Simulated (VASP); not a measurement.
# K3AsF6 (P1) in VASP: notebook, part 2 of 2

VASP 6.6.1. Earlier steps stand in the parts before.

### Step 3. Single point, r2SCAN

Input file POSCAR:

```
K3AsF6
1.0
    9.1677200000      0.0000000000      0.0000000000
    0.0000000000      9.1677200000      0.0000000000
    0.0000000000      0.0000000000      9.1677200000
K As F
12 4 24
Direct
    0.2099431484      0.3347288093      0.1895782157
    0.7622615001      0.8825967634      0.7610180067
    0.5456100317      0.5231944257      0.5519038540
    0.7396168295      0.7488884914      0.2151461868
    0.2494186123      0.2102485678      0.7873495264
    0.0634945221      0.0362903754      0.4697351141
    0.8138992029      0.2270466376      0.7903273660
    0.2802768845      0.7691661613      0.2820330464
   -0.0008071800      0.5524601537      0.0126312758
    0.2129864350      0.6124859834      0.6796782624
    0.6683122958      0.2373763597      0.3342597723
    0.5316261840      0.0982578002      0.0090316894
    0.0442967281     -0.0020724891      0.0040358999
    0.5154171375      0.4982918326     -0.0091189521
    0.4612051851      0.0057484304      0.5435593583
   -0.0130239580      0.4292888526      0.4595690095
    0.7149760246      0.4786904487      0.0194595821
    0.7803903261      0.4573656263      0.4702041511
    0.2293045599      0.4350263752      0.9352161715
    0.4336628955      0.2151461868      0.5509985034
    0.6054067969      0.8045075548      0.4435017649
    0.3507415148      0.5696181821      0.4236276850
   -0.0061956517      0.0378283804      0.1872439385
    0.3330817259     -0.1802738304      0.5951643375
    0.0013852954      0.0114205059      0.7617161083
   -0.0373702513      0.5648405492      0.3045140995
    0.0337161257      0.3120186917      0.6166855009
    0.6272442876      0.0577679074      0.5893068287
   -0.0407080495      0.6196088013      0.5771009586
    0.4796285227      0.3105570414      0.1342645718
   -0.0684903117      0.2668929679      0.3523013356
    0.0063810849      0.2855017387      0.0118022802
    0.0216411496      0.8004171157      0.0105042475
    0.5255832421      0.6492017645     -0.1862404175
    0.4461850929      0.0101879202      0.7586291902
    0.7857024429     -0.0355922738     -0.0212157439
    0.2811822351      0.0555972477      0.3040341546
    0.4964484081      0.6835614526      0.0820923850
    0.5874852199      0.3411862491     -0.1477684746
    0.2238070098      0.0410352847      0.0643889648
```

Input file INCAR.step1:

```
PREC = Accurate ; ENCUT = 520
ISMEAR = -1 ; SIGMA = 0.05
LREAL = Auto ; LASPH = T
NELM = 60 ; NBANDS = 174
GGA = PE ; ALGO = Normal
EDIFF = 1E-4 ; LWAVE = T
LCHARG = F
```

Input file INCAR.step2:

```
PREC = Accurate ; ENCUT = 520
EDIFF = 1E-6 ; ISMEAR = -1
SIGMA = 0.05 ; LREAL = Auto
LASPH = T ; NELM = 60
ALGO = Normal ; ISIF = 2
LWAVE = F ; LCHARG = T
METAGGA = R2SCAN ; LMIXTAU = T
LELF = T ; LVHAR = T
NBANDS = 174 ; ISTART = 1
```

Input file KPOINTS:

```
regular mesh
0
Gamma
  1 1 1
```

Potentials or basis: VASP PAW PBE potentials, release 64 (K_sv, As, F).

Launch:

```console
cat potpaw_PBE.64/K_sv/POTCAR potpaw_PBE.64/As/POTCAR potpaw_PBE.64/F/POTCAR > POTCAR
cp INCAR.step1 INCAR
mpirun -np 1 vasp_gam > vasp.out
cp INCAR.step2 INCAR
mpirun -np 1 vasp_gam > vasp.out
```

Run time: 13 min. Hardware: 1 thread of AMD EPYC 7R13 (Zen 3), shared host; peak memory 0.79 GiB.

Results (log left out):

```yaml
Free_energy: -303.2998 eV
Pressure: 2.4 GPa
Largest_force: 5.791 eV/Å
Band_gap_on_the_k_mesh: 3.85 eV
```

Forces on the atoms (eV/Å):
```
K    0.126 -0.583  0.430
K   -0.449 -1.848 -1.992
K    0.546  0.388  1.208
K    0.139 -0.009  0.094
K   -0.328  0.202  0.136
K    0.163 -0.105  0.065
K    0.729  0.155  0.323
K    0.242  0.428 -0.101
K   -0.369 -1.346 -0.088
K    0.270 -0.288  0.349
K   -0.532  0.033 -0.270
K   -0.142 -0.973 -0.258
As  -1.887  2.623 -0.462
As  -0.041  0.165 -2.321
As  -4.575 -2.178 -0.291
As  -0.012  3.481 -0.876
F   -0.257  1.206  0.883
F    1.266 -1.276  0.193
F    0.810  0.797 -0.440
F   -0.479  0.240  0.027
F   -0.116  0.715  0.202
F   -1.513 -0.641 -0.736
F   -0.644 -0.919  1.086
F    0.025  1.155 -0.443
F    0.215  0.085 -1.554
F   -0.157  0.647 -1.676
F   -0.502 -1.318  1.822
F    5.622  1.183  0.726
F    0.247 -0.396  0.436
F    0.444  0.673  0.667
F   -0.078 -0.686 -0.098
F   -0.565 -0.801 -0.442
F    0.669 -0.103  0.642
F    0.311 -1.304  0.741
F   -0.143  0.073 -0.944
F   -0.218  0.921  2.124
F    0.474 -0.037  1.409
F    0.350  0.325  0.982
F   -1.133 -0.169 -0.467
F    1.490 -0.514 -1.085
```

Stress tensor (GPa, compression positive):
```
2.82 0.72 1.12
0.72 1.32 0.66
1.12 0.66 3.15
```

Levels at points of the mesh, in eV from the valence-band top:
```csv
k point,band 144,band 145,band 146,band 147,band 148,band 149,band 150,band 151,band 152,band 153
"(0.00, 0.00, 0.00)",-0.88,-0.59,-0.37,-0.32,0.00,3.85,4.24,4.35,4.67,4.79
```

Caveat: the k points lie up to 0.69 Å⁻¹ apart; the atoms stand as in a frame of molecular dynamics; the PAW data sets were made with another functional, which shifts forces and pressure a little. A k mesh can miss the band edges.

### Step 4. Single point, r2SCAN

Input file POSCAR:

```
K3AsF6
1.0
    9.1677200000      0.0000000000      0.0000000000
    0.0000000000      9.1677200000      0.0000000000
    0.0000000000      0.0000000000      9.1677200000
K As F
12 4 24
Direct
    0.3232101329      0.2796769535      0.1989044168
    0.7247603548      0.7964684785      0.7276073004
    0.5333168989      0.4775887571      0.5978258498
    0.7474813803      0.7996971984      0.3014271815
    0.1229204208      0.2628025289      0.7872731715
    0.0361267578     -0.0293093594      0.5718106574
    0.7601999188      0.1880947498      0.8384527451
    0.3643872195      0.7130671530      0.3014817206
   -0.0372611729      0.5578159019     -0.0491834393
    0.1931778021      0.7184229012      0.7180629426
    0.8228981688      0.1940722448      0.2063981012
    0.4959139241      0.0146819493     -0.0444494378
    0.0290802948     -0.0891170324      0.0359304167
    0.5173369169      0.5550016798     -0.0369230299
    0.4792685640      0.0553027361      0.5132901092
   -0.0255134319      0.4880057419      0.4741091569
    0.6812053597      0.5060145816     -0.1443652293
    0.7784160075      0.5269794453      0.4203880572
    0.2034311694      0.5046074706      0.8844401880
    0.3244536264      0.2074561614      0.5318443408
    0.5520238402      0.7501647083      0.4966120257
    0.2370273089      0.5643060652      0.4916053283
    0.0106242337     -0.0629054989      0.2817385348
    0.3214757868     -0.0936546928      0.5077598356
   -0.0066428730     -0.1106927349      0.8425759076
   -0.0231246155      0.5900594695      0.2786952481
   -0.1269781363      0.3188688136      0.6149184312
    0.7272909731     -0.0169835030      0.4733347004
   -0.0642580707      0.6777912065      0.6103589551
    0.5968986836      0.4497410479      0.1310358519
    0.0718826491      0.3407499356      0.3586933283
   -0.0503396701      0.1876475285      0.0217938593
    0.1301959484      0.7572984341      0.0193177802
    0.4752872034      0.7185865188     -0.1602797642
    0.5048147195      0.0896842399      0.7181392974
    0.7352973258     -0.0127621699      0.0354177484
    0.5138245932      0.1217750978      0.3046777170
    0.6069666177      0.7132198627      0.0593386360
    0.4359099100      0.2839310101     -0.0377629334
    0.1842988224      0.0072864354     -0.0069155690
```

Input file INCAR.step1:

```
SYSTEM = K3AsF6
  PREC = Accurate
  ENCUT = 520
  ISMEAR = -1
  SIGMA = 0.05
  LREAL = Auto
  LASPH = .TRUE.
  NELM = 100
  NBANDS = 174
  GGA = PE
  ALGO = Normal
  EDIFF = 1E-4
  LWAVE = .TRUE.
  LCHARG = .FALSE.
```

Input file INCAR.step2:

```
SYSTEM = K3AsF6
  PREC = Accurate
  ENCUT = 520
  EDIFF = 1E-7
  ISMEAR = -1
  SIGMA = 0.05
  LREAL = Auto
  LASPH = .TRUE.
  NELM = 100
  ALGO = Normal
  ISIF = 2
  LWAVE = .FALSE.
  LCHARG = .FALSE.
  METAGGA = R2SCAN
  LMIXTAU = .TRUE.
  NBANDS = 174
  ISTART = 1
```

Input file KPOINTS:

```
regular mesh
0
G
  1 1 1
  0 0 0
```

Launch:

```console
cat potpaw_PBE.64/K_sv/POTCAR potpaw_PBE.64/As/POTCAR potpaw_PBE.64/F/POTCAR > POTCAR
cp INCAR.step1 INCAR
mpirun -np 1 vasp_gam > vasp.out
cp INCAR.step2 INCAR
mpirun -np 1 vasp_gam > vasp.out
```

It took 15 min on 1 thread of AMD EPYC 7R13 (Zen 3), shared host; peak memory 0.77 GiB.

Results (log left out):

```yaml
Free_energy: -303.9184 eV
Pressure: 0.2 GPa
Largest_force: 5.228 eV/Å
Band_gap_on_the_k_mesh: 3.68 eV
```

Forces in eV/Å, atoms in the order of the input:
```
K   -0.559  0.335  0.326
K   -0.388  0.228 -0.461
K   -0.208  0.176 -0.574
K    0.394 -0.593 -0.507
K    0.723  0.213  0.103
K   -0.428  0.120 -1.424
K   -0.476  0.250 -0.234
K   -0.305 -0.042  0.231
K   -0.729 -0.480  0.587
K    0.874 -0.431 -0.247
K   -1.911  0.012  3.339
K   -0.992 -0.485  1.306
As  -3.628  2.444  2.863
As   0.184 -0.707  2.286
As  -0.473 -0.404 -1.118
As   0.114  0.873 -2.149
F   -0.212  0.338  0.091
F    0.072 -1.105  0.793
F    0.064 -0.284 -0.268
F    0.978 -0.936 -0.096
F    0.060 -0.433  0.256
F    0.042 -0.056  0.154
F    0.605  0.117 -0.211
F   -0.129  1.174  0.276
F   -0.367  0.186 -1.953
F    0.734 -0.201  0.744
F    0.302 -0.100  0.273
F    0.109  1.095  1.352
F    0.188  0.449  0.318
F   -0.106  0.551 -0.571
F   -0.858 -0.257  0.103
F    2.505  0.325 -3.162
F    2.006 -2.318  0.347
F   -0.148  0.206 -1.004
F    0.250  0.069 -0.507
F    0.309 -0.179 -0.298
F   -0.340 -0.316  0.270
F   -0.305 -0.914 -0.256
F    0.268 -0.064 -0.709
F    1.779  1.141 -0.270
```

Stress tensor (GPa, compression positive):
```
-0.13  0.42 -0.39
 0.42  0.42  0.80
-0.39  0.80  0.41
```

Levels at points of the mesh, in eV from the valence-band top:
| k point | band 146 | band 147 | band 148 | band 149 | band 150 | band 151 |
| --- | --- | --- | --- | --- | --- | --- |
| (0.00, 0.00, 0.00) | -0.53 | -0.36 | 0.00 | 3.68 | 3.76 | 4.54 |

Caveat: the k points lie up to 0.69 Å⁻¹ apart; the atoms stand as in a frame of molecular dynamics; the PAW data sets were made with another functional, which shifts forces and pressure a little. A k mesh can miss the band edges.

### Step 5. Summary

```csv
cell,gap on the mesh (eV),pressure (GPa),largest force (eV/Å)
"as given, atomic positions A",3.26,1.5,4.68
"as given, atomic positions B",3.85,2.4,5.79
"as given, atomic positions C",3.68,0.2,5.23
```

Alike in all rows: task single point; level r2SCAN; potentials or basis VASP PAW PBE potentials, release 64 (K_sv, As, F); no spin polarisation; k mesh 1 × 1 × 1; cutoff (eV) 520; smearing fermi-dirac 0.05 eV.

Caveats: all runs use coarse meshes; the atoms stand as in a frame of molecular dynamics; the PAW data sets were made with another functional, which shifts forces and pressure a little.

Absolute energies hang on the potentials; compare differences alone.
